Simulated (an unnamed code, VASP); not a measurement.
# InS in two plane-wave programs, part 2 of 2

One calculation is typed for both programs; each brings its own data sets. How far apart do they land? The cell is taken from a series of runs on this material, whose earlier steps may have relaxed, scaled, displaced or heated it; both programs get it as it stands.

VASP 6.6.1 and the unnamed code.

So far: Set-up; VASP: dielectric response, LDA.

### 3. The unnamed code: dielectric response, LDA

Level of this step: the unnamed code beside VASP: Kohn-Sham DFT, plane waves, LDA (unnamed code).

The unnamed code runs on its default PAW (the set named soft_2) files.

The same cell, functional (in two slightly different forms) and mesh now go to the unnamed code, which takes its cutoff from its data sets.

input.yaml

```yaml
crystal:
  lattice:
    - [4.443, 0.0, 0.0]
    - [0.0, 10.642, 0.0]
    - [0.0, 0.0, 3.94]
  atoms:
    - { symbol: In, position: [0.125, 0.121, 0.0] }
    - { symbol: In, position: [0.875, 0.879, 0.0] }
    - { symbol: In, position: [0.625, 0.379, 0.5] }
    - { symbol: In, position: [0.375, 0.621, 0.5] }
    - { symbol: S, position: [0.995, 0.355, 0.0] }
    - { symbol: S, position: [0.005, 0.645, 0.0] }
    - { symbol: S, position: [0.495, 0.145, 0.5] }
    - { symbol: S, position: [0.505, 0.855, 0.5] }
kpoints:
  mp_grid: { grid: [6, 2, 6] }
hamiltonian:
  xc: lda
scf:
  occupations: { method: fixed }
dielectric: {}
```

Run with:

```
$ dft run input.yaml --threads 3 --pin off --max-ram 92160MiB --backend cuda --devices 1 --max-vram 13GiB --events-out ev --progress --plain --runs-dir out
```

Numbers of over 12 decimals in the logs are rounded to 6 here.

Output:

```text
GPUs: using 1 of 1 available (devices: 1).
Engine: dft, x86_64-unknown-linux-gnu
Pseudopotentials: kind: paw
Pseudopotential: In, paw, valence charge 13, recommended cutoff 420 eV (normal), In.paw
Pseudopotential: S, paw, valence charge 6, recommended cutoff 420 eV (normal), S.paw
Functional definition: SPW92
  exchange = slater_x
  correlation = pw_c
device memory: the entry about to start is reckoned to put 2.7 GiB on a device that reports 37.5 GiB free (of which the cap on the GPU budget leaves the run 13.0 GiB)
GPU FFT provider: cuFFT
GPU libraries: cuBLAS 13.8.2, cuFFT 12.4.0, cuSOLVER 12.3.4
Crystal: 8 atoms, lattice volume = 186.293 Å³
Basis set: ecut = 420 eV, 3645 PW (Γ), exchange–correlation on 60×144×60 points (8 copies of the dense FFT grid, shifted against one another)
Bands: 46, of which v1, the nominal top of the filled ones, is band 38 counted from 1 (37 counted from 0)
Symmetry: 8 space group operations
k-points: 40 of 72 (irreducible under 1 space group operation, time reversal used)
Non-local potential: In, projectors of the file, l = 0: 2, l = 1: 2, l = 2: 2, l = 3: 2
Non-local potential: S, projectors of the file, l = 0: 2, l = 1: 2, l = 2: 2
PAW form: soft (Blöchl's): semilocal exchange-correlation on the pseudo side does not see the compensation charge
PAW frozen core: In, regenerated for the run's functional, and the local potential with it (the file was generated under x = pbe(κ = 0.804, μ = 0.219515), c = pbe(β = 0.066725))
PAW frozen core: S, regenerated for the run's functional, and the local potential with it (the file was generated under x = pbe(κ = 0.804, μ = 0.219515), c = pbe(β = 0.066725))
PAW one-centre angular grid: In, 590 points (default); XC on 64 Gauss nodes
PAW one-centre angular grid: S, 110 points (default); XC on 64 Gauss nodes
Initial density: superposition of atomic densities (neutral atoms: chi_scale 0, normalization atom), corrected by the library's trained network
Initial wavefunctions: pseudopotential atomic-orbital guess
GPU buffer pool allocated for 64800 grid points (all kernels)
GPU transforms: local potential and band sums: pruned to the plane-wave sphere, on 30×72×27
Functional: x = slater, c = lda
SCF iter   1: F=—  HF=-25311.030210 eV  |F-HF|=—  |Δ(HF+E_count)|=         —  Δρ=9.40e-3  dr2=2.15e-1  ethr=1.77e-3  ⟨swp⟩=5.0  Hψ=5924  notcnv=0  defer=237
preconditioner: auto → Resta (q_TF=auto, 2.350 Å⁻¹)  ε∞=4.2  [insulator: Δε(μ)=0.866 eV  Ē_g=13.224 eV  n_scr=42 (ndim 8)  ℏωp=23.7 eV  f_vac=0.000  ε∞_Penn≈4.2]
SCF iter   2: F=—  HF=-25310.973045 eV  |F-HF|=—  |Δ(HF+E_count)|=   5.72e-2  Δρ=3.75e-3  dr2=2.64e-2  ethr=2.82e-4  ⟨swp⟩=2.8  Hψ=2678  notcnv=0  defer=240
SCF iter   3: F=—  HF=-25310.964674 eV  |F-HF|=—  |Δ(HF+E_count)|=   8.37e-3  Δρ=8.42e-4  dr2=1.22e-3  ethr=3.47e-5  ⟨swp⟩=3.0  Hψ=3323  notcnv=0  defer=240
SCF iter   4: F=—  HF=-25310.964385 eV  |F-HF|=—  |Δ(HF+E_count)|=   2.89e-4  Δρ=1.70e-4  dr2=5.13e-5  ethr=1.61e-6  ⟨swp⟩=2.0  Hψ=2283  notcnv=0  defer=240
SCF iter   5: F=—  HF=-25310.964273 eV  |F-HF|=—  |Δ(HF+E_count)|=   1.12e-4  Δρ=4.87e-5  dr2=4.05e-6  ethr=6.75e-8  ⟨swp⟩=2.0  Hψ=3054  notcnv=0  defer=187
SCF iter   6: F=—  HF=-25310.964458 eV  |F-HF|=—  |Δ(HF+E_count)|=   1.84e-4  Δρ=7.33e-6  dr2=1.27e-7  ethr=5.32e-9  ⟨swp⟩=1.5  Hψ=1884  notcnv=0  defer=132
SCF iter   7: F=—  HF=-25310.964458 eV  |F-HF|=—  |Δ(HF+E_count)|=   4.02e-8  Δρ=2.08e-6  dr2=8.58e-9  ethr=1.67e-10  ⟨swp⟩=3.0  Hψ=3296  notcnv=0  defer=132
SCF iter   8: F=—  HF=-25310.964458 eV  |F-HF|=—  |Δ(HF+E_count)|=   1.20e-9  Δρ=4.92e-7  dr2=5.73e-10  ethr=1.13e-11  ⟨swp⟩=2.0  Hψ=3242  notcnv=0  defer=132
SCF iter   9: F=-25310.964458 eV  HF=-25310.964458 eV  |F-HF|=7.28e-12  |Δ(HF+E_count)|=  2.18e-11  Δρ=9.25e-8  dr2=1.96e-11  ethr=1.00e-12  ⟨swp⟩=10.3  Hψ=6914  notcnv=0
SCF 1 converged in 9 iterations: F = -25310.964458 eV  dr2 = 1.96e-11
  greatest PAW one-centre occupation: 0.984 electrons in one spin orbital (limit 2), on the In atom at site 3 (counted from 0), in its partial waves of l = 2
the response reads at least the filled bands of the reference SCF and the lowest empty band at each k-point, and that SCF's band table does not vouch for those bands. The notice of the band table in this run's record says why
device memory: the entry about to start is reckoned to put 0.1 GiB (of the 0.2 GiB reckoned in all, the device holds 0.2 GiB already) on a device that reports 36.0 GiB free (of which the cap on the GPU budget leaves the run 12.9 GiB)
device memory: the entry about to start is reckoned to put 2.3 GiB (of the 2.5 GiB reckoned in all, the device holds 0.2 GiB already) on a device that reports 35.9 GiB free (of which the cap on the GPU budget leaves the run 12.9 GiB)
DFPT response loops at Γ: preconditioner auto → Resta (q_TF=auto, 2.350 Å⁻¹)  ε∞=8.1 (no band partly filled); β = 1.00, the filter's whole step (`scf.mixing.beta` (0.50) is not read by the response loops at its default; to damp them type it under 1.00, their step now; it binds the ground state too); Broyden in place of MSR1
── the response to a field inside a basis, on 12×6×12 k-points: an SCF that follows is theirs, and a resumed run solves both again ──
device memory: the entry about to start is reckoned to put 0.8 GiB on a device that reports 41.2 GiB free (of which the cap on the GPU budget leaves the run 12.9 GiB)
GPU FFT provider: cuFFT
GPU libraries: cuBLAS 13.8.2, cuFFT 12.4.0, cuSOLVER 12.3.4
Bands: 39, of which v1, the nominal top of the filled ones, is band 38 counted from 1 (37 counted from 0)
k-points: 108 of 864
Initial density: handed on by an earlier stage of this run
Initial wavefunctions: pseudopotential atomic-orbital guess (no wavefunctions were taken with the density)
GPU buffer pool allocated for 64800 grid points (all kernels)
GPU transforms: band sums: pruned to the plane-wave sphere, on 30×72×27
Eigensolver: Dense (108 Hₖ)
SCF iter   1: F=—  HF=-25310.835539 eV  |F-HF|=—  |Δ(HF+E_count)|=         —  Δρ=3.82e-4  dr2=1.11e-4  ethr=1.00e-1
preconditioner: auto → Resta (q_TF=auto, 2.350 Å⁻¹)  ε∞=5.2  [insulator: Δε(μ)=0.726 eV  Ē_g=11.542 eV  n_scr=42 (ndim 8)  ℏωp=23.7 eV  f_vac=0.000  ε∞_Penn≈5.2]
SCF iter   2: F=—  HF=-25310.835530 eV  |F-HF|=—  |Δ(HF+E_count)|=   9.41e-6  Δρ=2.04e-4  dr2=3.40e-5  ethr=1.46e-7
SCF iter   3: F=—  HF=-25310.835530 eV  |F-HF|=—  |Δ(HF+E_count)|=   1.46e-8  Δρ=2.45e-5  dr2=9.01e-7  ethr=4.47e-8
SCF iter   4: F=-25310.835530 eV  HF=-25310.835530 eV  |F-HF|=3.94e-9  |Δ(HF+E_count)|=   5.52e-8  Δρ=5.19e-6  dr2=5.35e-8  ethr=1.19e-9
SCF 1 converged in 4 iterations: F = -25310.835530 eV  dr2 = 5.35e-8
  greatest PAW one-centre occupation: 0.983 electrons in one spin orbital (limit 2), on the In atom at site 2 (counted from 0), in its partial waves of l = 2
device memory: the entry about to start is reckoned to put 0.1 GiB (of the 0.5 GiB reckoned in all, the device holds 0.4 GiB already) on a device that reports 35.9 GiB free (of which the cap on the GPU budget leaves the run 12.5 GiB)
device memory: the entry about to start is reckoned to put 4.8 GiB on a device that reports 36.2 GiB free (of which the cap on the GPU budget leaves the run 12.7 GiB)
DFPT response loops at Γ: preconditioner auto → Resta (q_TF=auto, 2.350 Å⁻¹)  ε∞=9.1 (no band partly filled); β = 1.00, the filter's whole step (`scf.mixing.beta` (0.50) is not read by the response loops at its default; to damp them type it under 1.00, their step now; it binds the ground state too); Broyden in place of MSR1
SCF converged after 9 iterations
Free energy (F): -25310.964458 eV
Harris-Foulkes:  -25310.964458 eV  (|F-HF|=7.28e-12)
Internal energy: -25310.964458 eV  (E = F + TS)
E sigma→0 (E₀):  -25310.964458 eV
Fermi energy:    7.433686 eV
--- Per-component energies (eV) ---
  E_band       = -178.012597
  E_kinetic    = 1399.720691
  E_local      = -5327.672146  (includes V_loc(G=0)·N_el)
  E_nonlocal   = 1600.679361
  E_hartree    = 2069.805717
  E_xc         = -1236.990136
  E_vxc        = -752.682734  (∫ρ·V_xc dr)
  E_paw        = -18338.521820  (= ΣΔE_a)
  E_vpaw       = -1237.669264  (= ΣTr[D̂ρ^β])
  E_aug_tail   = 0.000107  (compensation charges beyond the density's cutoff)
  E_ewald      = -5479.737168
  E_core_change = 1.750936  (= ΣΔE_core)
  E_smearing   = -0.000000  (= −TS)
  E_closure    = 0.000000  (closes the sum)
  Σ components = -25310.964458   (vs F -25310.964458, Δ=0.00e0)
--- Band table (eV; the first three rows and the last of 40) ---
  k-point 0: bands = [... 34 lower, 5.6676, 6.1623, 6.2814, 6.5090, 8.6200, 9.7730, 10.5295, 10.8022, ... 4 higher]
  k-point 1: bands = [... 34 lower, 5.9191, 6.2127, 6.2695, 6.4165, 9.1619, 9.8202, 10.6968, 10.9972, ... 4 higher]
  k-point 2: bands = [... 34 lower, 6.1263, 6.1964, 6.2851, 6.7375, 9.3516, 9.9335, 10.1076, 10.7083, ... 4 higher]
  k-point 39: bands = [... 34 lower, 4.7062, 4.7062, 6.4606, 6.4606, 8.3559, 8.3559, 11.4077, 11.4077, ... 4 higher]
--- Dielectric response (ions clamped): 3 representative field directions + reference, inside a basis on a mesh of 864 k-points (Σ response iterations 15) ---
  ε∞ (high-frequency dielectric tensor):
        9.688957     0.000000     0.000000
        0.000000    15.248842     0.000000
        0.000000     0.000000     9.689420
  Born effective charges Z* (e; rows j = field, columns β = displacement):
    site 0:
         2.58209   -0.47984    0.00000
         0.36899    2.90440    0.00000
         0.00000    0.00000    2.94971
    site 1:
         2.58209   -0.47984    0.00000
         0.36899    2.90440    0.00000
         0.00000    0.00000    2.94971
    site 2:
         2.58209    0.47984    0.00000
        -0.36899    2.90440    0.00000
         0.00000    0.00000    2.94971
    site 3:
         2.58209    0.47984    0.00000
        -0.36899    2.90440    0.00000
         0.00000    0.00000    2.94971
    site 4:
        -2.58209    0.62845    0.00000
         0.51891   -2.90440    0.00000
         0.00000    0.00000   -2.94971
    site 5:
        -2.58209    0.62845    0.00000
         0.51891   -2.90440    0.00000
         0.00000    0.00000   -2.94971
    site 6:
        -2.58209   -0.62845    0.00000
        -0.51891   -2.90440    0.00000
         0.00000    0.00000   -2.94971
    site 7:
        -2.58209   -0.62845    0.00000
        -0.51891   -2.90440    0.00000
         0.00000    0.00000   -2.94971
  Z* charge neutrality: 5.018e-2 e pre-enforcement
  solved inside a basis spanned on kpoints, on 12×6×12 k-points: ε∞ is read to err by 1.2e-1, Z* by 2.4e-2 e (field_mesh: kpoints solves on kpoints); Z* is corrected for what the basis lacks
```

Wall time 59 s (1 × NVIDIA H100 80GB HBM3 (shared by up to 6 runs) with 3 threads of AMD EPYC 7R13 (Zen 3), shared host); peak memory 4.8 GiB.

### 4. Side by side

Known differences besides the potentials themselves: the two LDA forms differ slightly; fixed occupations in the unnamed code, narrow Gaussian smearing in VASP; VASP's response is taken on the typed mesh, the unnamed code refines its own for the field response alone; the cutoff is 420 eV in the unnamed code and 400 eV in VASP; VASP's log shows a relativistic correction to its local exchange, the unnamed code's none. Total energies have different zeros and are not compared.

Both answers:

| quantity | unnamed code | VASP | difference |
| --- | --- | --- | --- |
| ε∞ xx | 9.69 | 9.62 | +0.74 % |
| ε∞ yy | 15.25 | 16.21 | -5.93 % |
| ε∞ zz | 9.69 | 9.55 | +1.41 % |
| Born charge of In1 (mean of the diagonal) (e) | 2.81 | 2.82 | -0.01 |
| Born charge of S5 (mean of the diagonal) (e) | -2.81 | -2.82 | +0.01 |

### 5. Outcome

| Quantity | Value |
| --- | --- |
| difference in ε∞ yy (dielectric response, LDA) | -5.9 % |

What this shows: The difference in ε∞ yy is -5.9 % (dielectric response, LDA), beyond the 5 % picked in this series as the mark of a large difference. Such differences can come from data sets, numerical settings and the points named under the comparisons, not from the functional's error against experiment.

[Lines on the potential files, build, host, timing and source positions are cut from VASP's logs without a mark.]

[Logs are printed without paths, hosts, clocks, repeated set-up lines and the standing remarks that a program may print on its own settings, such as how far it seeks lower states.]

[Hosts, paths, dates, database ids (printed as entryN), source tags and the programs' standing remarks are cut or masked in the printed files.]

[VASP runs that did not converge can be left out without a line of their own.]
